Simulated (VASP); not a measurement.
# HfSc (P-6m2) in VASP: a series of runs, part 3 of 3

VASP 6.6.1. Earlier steps stand in the parts before.

**7. Relaxation of cell and atoms, r2SCAN+D4**

This run uses another cell than the first one, of 23.20 Å³/atom.

The input, POSCAR:

```
HfSc
1.0
    3.2401200000      0.0000000000      0.0000000000
   -1.6200600000      2.8060262313      0.0000000000
    0.0000000000      0.0000000000      5.1041290000
Hf Sc
1 1
Direct
    0.6666666667      0.3333333333      0.5000000000
    0.3333333333      0.6666666667      0.0000000000
```

The input, INCAR.step1:

```
PREC     = Accurate       # precision mode
ENCUT    = 600            # plane-wave cutoff, eV
ISMEAR   = -1             # smearing method
SIGMA    = 0.05           # smearing width, eV
LREAL    = False          # projectors in reciprocal space
LASPH    = True           # aspherical terms in the spheres
NELM     = 80             # most SCF steps
GGA      = PE             # functional
ALGO     = Normal         # electronic algorithm
EDIFF    = 1E-4           # SCF threshold, eV
LWAVE    = True           # write WAVECAR
LCHARG   = False          # write CHGCAR
```

The input, INCAR.step2:

```
PREC     = Accurate       # precision mode
ENCUT    = 600            # plane-wave cutoff, eV
EDIFF    = 1E-6           # SCF threshold, eV
ISMEAR   = -1             # smearing method
SIGMA    = 0.05           # smearing width, eV
LREAL    = False          # projectors in reciprocal space
LASPH    = True           # aspherical terms in the spheres
NELM     = 80             # most SCF steps
ALGO     = Normal         # electronic algorithm
ISIF     = 3              # what is computed and relaxed
LWAVE    = False          # write WAVECAR
LCHARG   = False          # write CHGCAR
METAGGA  = R2SCAN         # meta-GGA
LMIXTAU  = True         
IVDW     = 13             # dispersion correction
VDW_S6   = 1.0          
VDW_S8   = 0.6018749    
VDW_A1   = 0.51559235   
VDW_A2   = 5.77342911   
IBRION   = 2              # ionic algorithm
NSW      = 80             # ionic steps
EDIFFG   = -0.005         # ionic threshold
ISTART   = 1
```

The input, KPOINTS:

```
Automatic mesh
0
Gamma
  11 11 6
```

Potentials or basis: VASP PAW PBE potentials, release 64 (Hf_pv, Sc_sv).

Command:

```bash
$ cat potpaw_PBE.64/Hf_pv/POTCAR potpaw_PBE.64/Sc_sv/POTCAR > POTCAR
$ cp INCAR.step1 INCAR
$ mpirun -np 1 vasp_std > vasp.out
$ cp INCAR.step2 INCAR
$ mpirun -np 1 vasp_std > vasp.out
```

OUTCAR:

```text
PREC = Accurate
   ENCUT = 600
   EDIFF = 1E-6
   ISMEAR = -1
   LREAL = False
   LASPH = True
   NELM = 80
   ISIF = 3
   METAGGA = R2SCAN
   IVDW = 13
   IBRION = 2
   NSW = 80
   EDIFFG = -0.005
   ISTART = 1

 ion  position               nearest neighbor table
   1  0.667  0.333  0.500-   2 3.16   2 3.16   2 3.16   2 3.16   2 3.16   2 3.16
   2  0.333  0.667  0.000-   1 3.16   1 3.16   1 3.16   1 3.16   1 3.16   1 3.16

  LATTYP: Found a hexagonal cell.
 ALAT       =     3.2401200000
 C/A-ratio  =     1.5752901127

  Lattice vectors:

 A1 = (   3.2401200000,   0.0000000000,   0.0000000000)
 A2 = (  -1.6200600000,   2.8060262313,   0.0000000000)
 A3 = (   0.0000000000,   0.0000000000,   5.1041290000)

Analysis of symmetry for initial positions (statically):
=====================================================================
 Subroutine PRICEL returns:
 Original cell was already a primitive cell.

 Routine SETGRP: Setting up the symmetry group for a
 hexagonal supercell.

 Subroutine GETGRP returns: Found 12 space group operations
 (whereof 12 operations were pure point group operations)
 out of a pool of 24 trial point group operations.

The static configuration has the point symmetry D_3h.

Analysis of symmetry for dynamics (positions and initial velocities):
=====================================================================
 Subroutine PRICEL returns:
 Original cell was already a primitive cell.

 Routine SETGRP: Setting up the symmetry group for a
 hexagonal supercell.

 Subroutine GETGRP returns: Found 12 space group operations
[... 155 lines left out ...]

  DFT-D4 for vdW energy calculation

  Edisp (eV):   -0.15249
[... 71 lines left out ...]
--------------------------------------- Ionic step        3  -------------------------------------------

 number of electron      21.0000000 magnetization

 Free energy of the ion-electron system (eV)
  ---------------------------------------------------
  ext. energy  EPLUGINS =         0.00000000
  ---------------------------------------------------
  free energy    TOTEN  =       -56.47150969 eV

  energy without entropy =      -56.45282405  energy(sigma->0) =      -56.46216687

 E-fermi :   4.2162     XC(G=0): -11.4591

 val. band max:        4.2072541918   @ k =   0.3636   0.0000   0.3333
 cond. band min:       4.2197505118   @ k =   0.2727   0.0000   0.0000
 fundamental gap:      0.0124963200
 Fermi energy:         4.2161557453

 k-point     1 :       0.0000    0.0000    0.0000
  band No.  band energies     occupation
      1     -47.0043      2.00000
      2     -27.5082      2.00000
      3     -27.0872      2.00000
      4     -27.0872      2.00000
      5     -24.6489      2.00000
      6     -24.4943      2.00000
      7     -24.4943      2.00000
      8      -2.3632      2.00000
      9       1.6192      2.00000
     10       4.7978      0.00002
     11       5.9838      0.00000
     12       5.9838      0.00000
     13       6.2917      0.00000
     14       6.6655      0.00000
[... 377 lines left out ...]
      1     -46.9822      2.00000
      2     -27.4554      2.00000
      3     -27.3266      2.00000
      4     -27.1543      2.00000
      5     -24.6596      2.00000
      6     -24.6429      2.00000
      7     -24.5384      2.00000
      8      -0.6748      2.00000
      9       2.5427      2.00000
     10       3.6374      1.99998
     11       4.4048      0.04490
     12       5.7865      0.00000
     13       6.0160      0.00000
     14       6.3952      0.00000

 [... further k-points ...]

------------------------ aborting loop because EDIFF is reached ----------------------------------------

  DFT-D4 for vdW energy calculation

  Edisp (eV):   -0.15340
[... 25 lines left out ...]
  FREE ENERGIE OF THE ION-ELECTRON SYSTEM (eV)
  ---------------------------------------------------
  free  energy   TOTEN  =       -56.6249065321 eV

  energy  without entropy=      -56.6062208917  energy(sigma->0) =      -56.61556371

 reached required accuracy - stopping structural energy minimisation
```

OSZICAR.step1:

```text
N       E                     dE             d eps       ncg     rms          rms(c)
DAV:   1     0.246774568679E+03    0.24677E+03   -0.11796E+04  1792   0.165E+03
DAV:   2    -0.140877903556E+01   -0.24818E+03   -0.24573E+03  1914   0.505E+02
DAV:   3    -0.168726507602E+02   -0.15464E+02   -0.15191E+02  2834   0.123E+02
DAV:   4    -0.172686260448E+02   -0.39598E+00   -0.39191E+00  2282   0.173E+01
DAV:   5    -0.172832998048E+02   -0.14674E-01   -0.14648E-01  2714   0.356E+00    0.466E+01
DAV:   6    -0.164735855111E+02    0.80971E+00   -0.51427E+00  2872   0.209E+01    0.201E+01
DAV:   7    -0.166925627543E+02   -0.21898E+00   -0.90175E+00  2898   0.138E+01    0.160E+01
DAV:   8    -0.161609824701E+02    0.53158E+00   -0.32014E+00  2952   0.115E+01    0.363E+00
DAV:   9    -0.161572495888E+02    0.37329E-02   -0.78448E-02  2442   0.187E+00    0.246E+00
DAV:  10    -0.161555279354E+02    0.17217E-02   -0.14125E-02  2808   0.102E+00    0.176E-01
DAV:  11    -0.161555411811E+02   -0.13246E-04   -0.50606E-04  2446   0.243E-01
   1 F= -.16155541E+02 E0= -.16144259E+02  d E =-.225641E-01
```

It took 9 min on 1 thread of Oxide Virtual Turin-like, shared host; peak memory 0.21 GiB.

Results:

```yaml
Free_energy: -56.6249 eV
Relaxed_volume: 23.06 Å³/atom
Relaxed_cell: a = 3.233 Å, b = 3.233 Å, c = 5.095 Å, α = 90.00°, β = 90.00°, γ = 120.00°
Space_group_after_relaxing_to_0.1_Å: P-6m2 (No. 187)
Energy_gained_by_relaxing: 0.2 meV/atom
Ionic_steps: 3
Pressure_after_relaxing: 0.0 GPa
Band_gap_on_the_k_mesh: zero (an odd number of electrons rules out a gap without spin polarisation)
Dispersion_energy_per_atom: -0.077 eV
```

The path:
| step | energy change (eV) | largest force (eV/Å) | pressure (GPa) | volume (Å³) |
| --- | --- | --- | --- | --- |
| 1 | 0.0000 | 0.0000 | -0.49 | 46.41 |
| 2 | -0.0003 | 0.0000 | 0.36 | 45.93 |
| 3 | -0.0005 | 0.0000 | 0.01 | 46.11 |

Final structure:
```xyz
2
Lattice="3.2329 0.0000 0.0000 -1.6165 2.7998 0.0000 0.0000 0.0000 5.0946" Properties=species:S:1:pos:R:3 pbc="T T T"
Hf    1.6165    0.9333    2.5473
Sc    0.0000    1.8665    5.0946
```

Caveat: the PAW data sets were made with another functional, which shifts forces and pressure a little; spin-orbit coupling is left out, which moves the levels of the heavy elements.

**8. Summary**

```csv
task,level,potentials or basis,cell,cutoff (eV),gap on the mesh (eV),pressure (GPa),relaxed volume (Å³/atom)
single point,BLYP+D3(BJ),"VASP PAW PBE potentials, release 64 (Hf_pv, Sc_sv)","a = 3.164, b = 3.164, c = 4.962 Å, angles 90.0, 90.0, 120.0°, 2 atoms",520,none,0.1,-
single point,LDA,"VASP PAW LDA potentials, release 64 (Hf_pv, Sc_sv)","a = 3.155, b = 3.155, c = 4.952 Å, angles 90.0, 90.0, 120.0°, 2 atoms",520,none,0.2,-
single point,r2SCAN+D4,"VASP PAW PBE potentials, release 64 (Hf_pv, Sc_sv)","a = 3.234, b = 3.234, c = 5.094 Å, angles 90.0, 90.0, 120.0°, 2 atoms",520,none,0.0,-
relaxation of cell and atoms,BLYP+D3(BJ),"VASP PAW PBE potentials, release 64 (Hf_pv, Sc_sv)","relaxed from a = 3.240, b = 3.240, c = 5.104 Å, angles 90.0, 90.0, 120.0°, 2 atoms",600,none,0.0,21.54
relaxation of cell and atoms,LDA,"VASP PAW LDA potentials, release 64 (Hf_pv, Sc_sv)","relaxed from a = 3.240, b = 3.240, c = 5.104 Å, angles 90.0, 90.0, 120.0°, 2 atoms",600,none,0.0,21.40
relaxation of cell and atoms,r2SCAN+D4,"VASP PAW PBE potentials, release 64 (Hf_pv, Sc_sv)","relaxed from a = 3.240, b = 3.240, c = 5.104 Å, angles 90.0, 90.0, 120.0°, 2 atoms",600,none,0.0,23.06
```

Alike in all rows: no spin polarisation; k mesh 11 × 11 × 6; smearing fermi-dirac 0.05 eV.

Caveats: spin-orbit coupling is left out, which moves the levels of the heavy elements; the PAW data sets were made with another functional, which shifts forces and pressure a little (at least some runs); the dispersion term is far too large for a dense solid, which distorts pressure and volume (at least some runs).

Total energies depend on the potentials used, so only differences within one code and one set of settings carry meaning.

The gap in the log of VASP goes by the Fermi energy; the results here count the filled bands.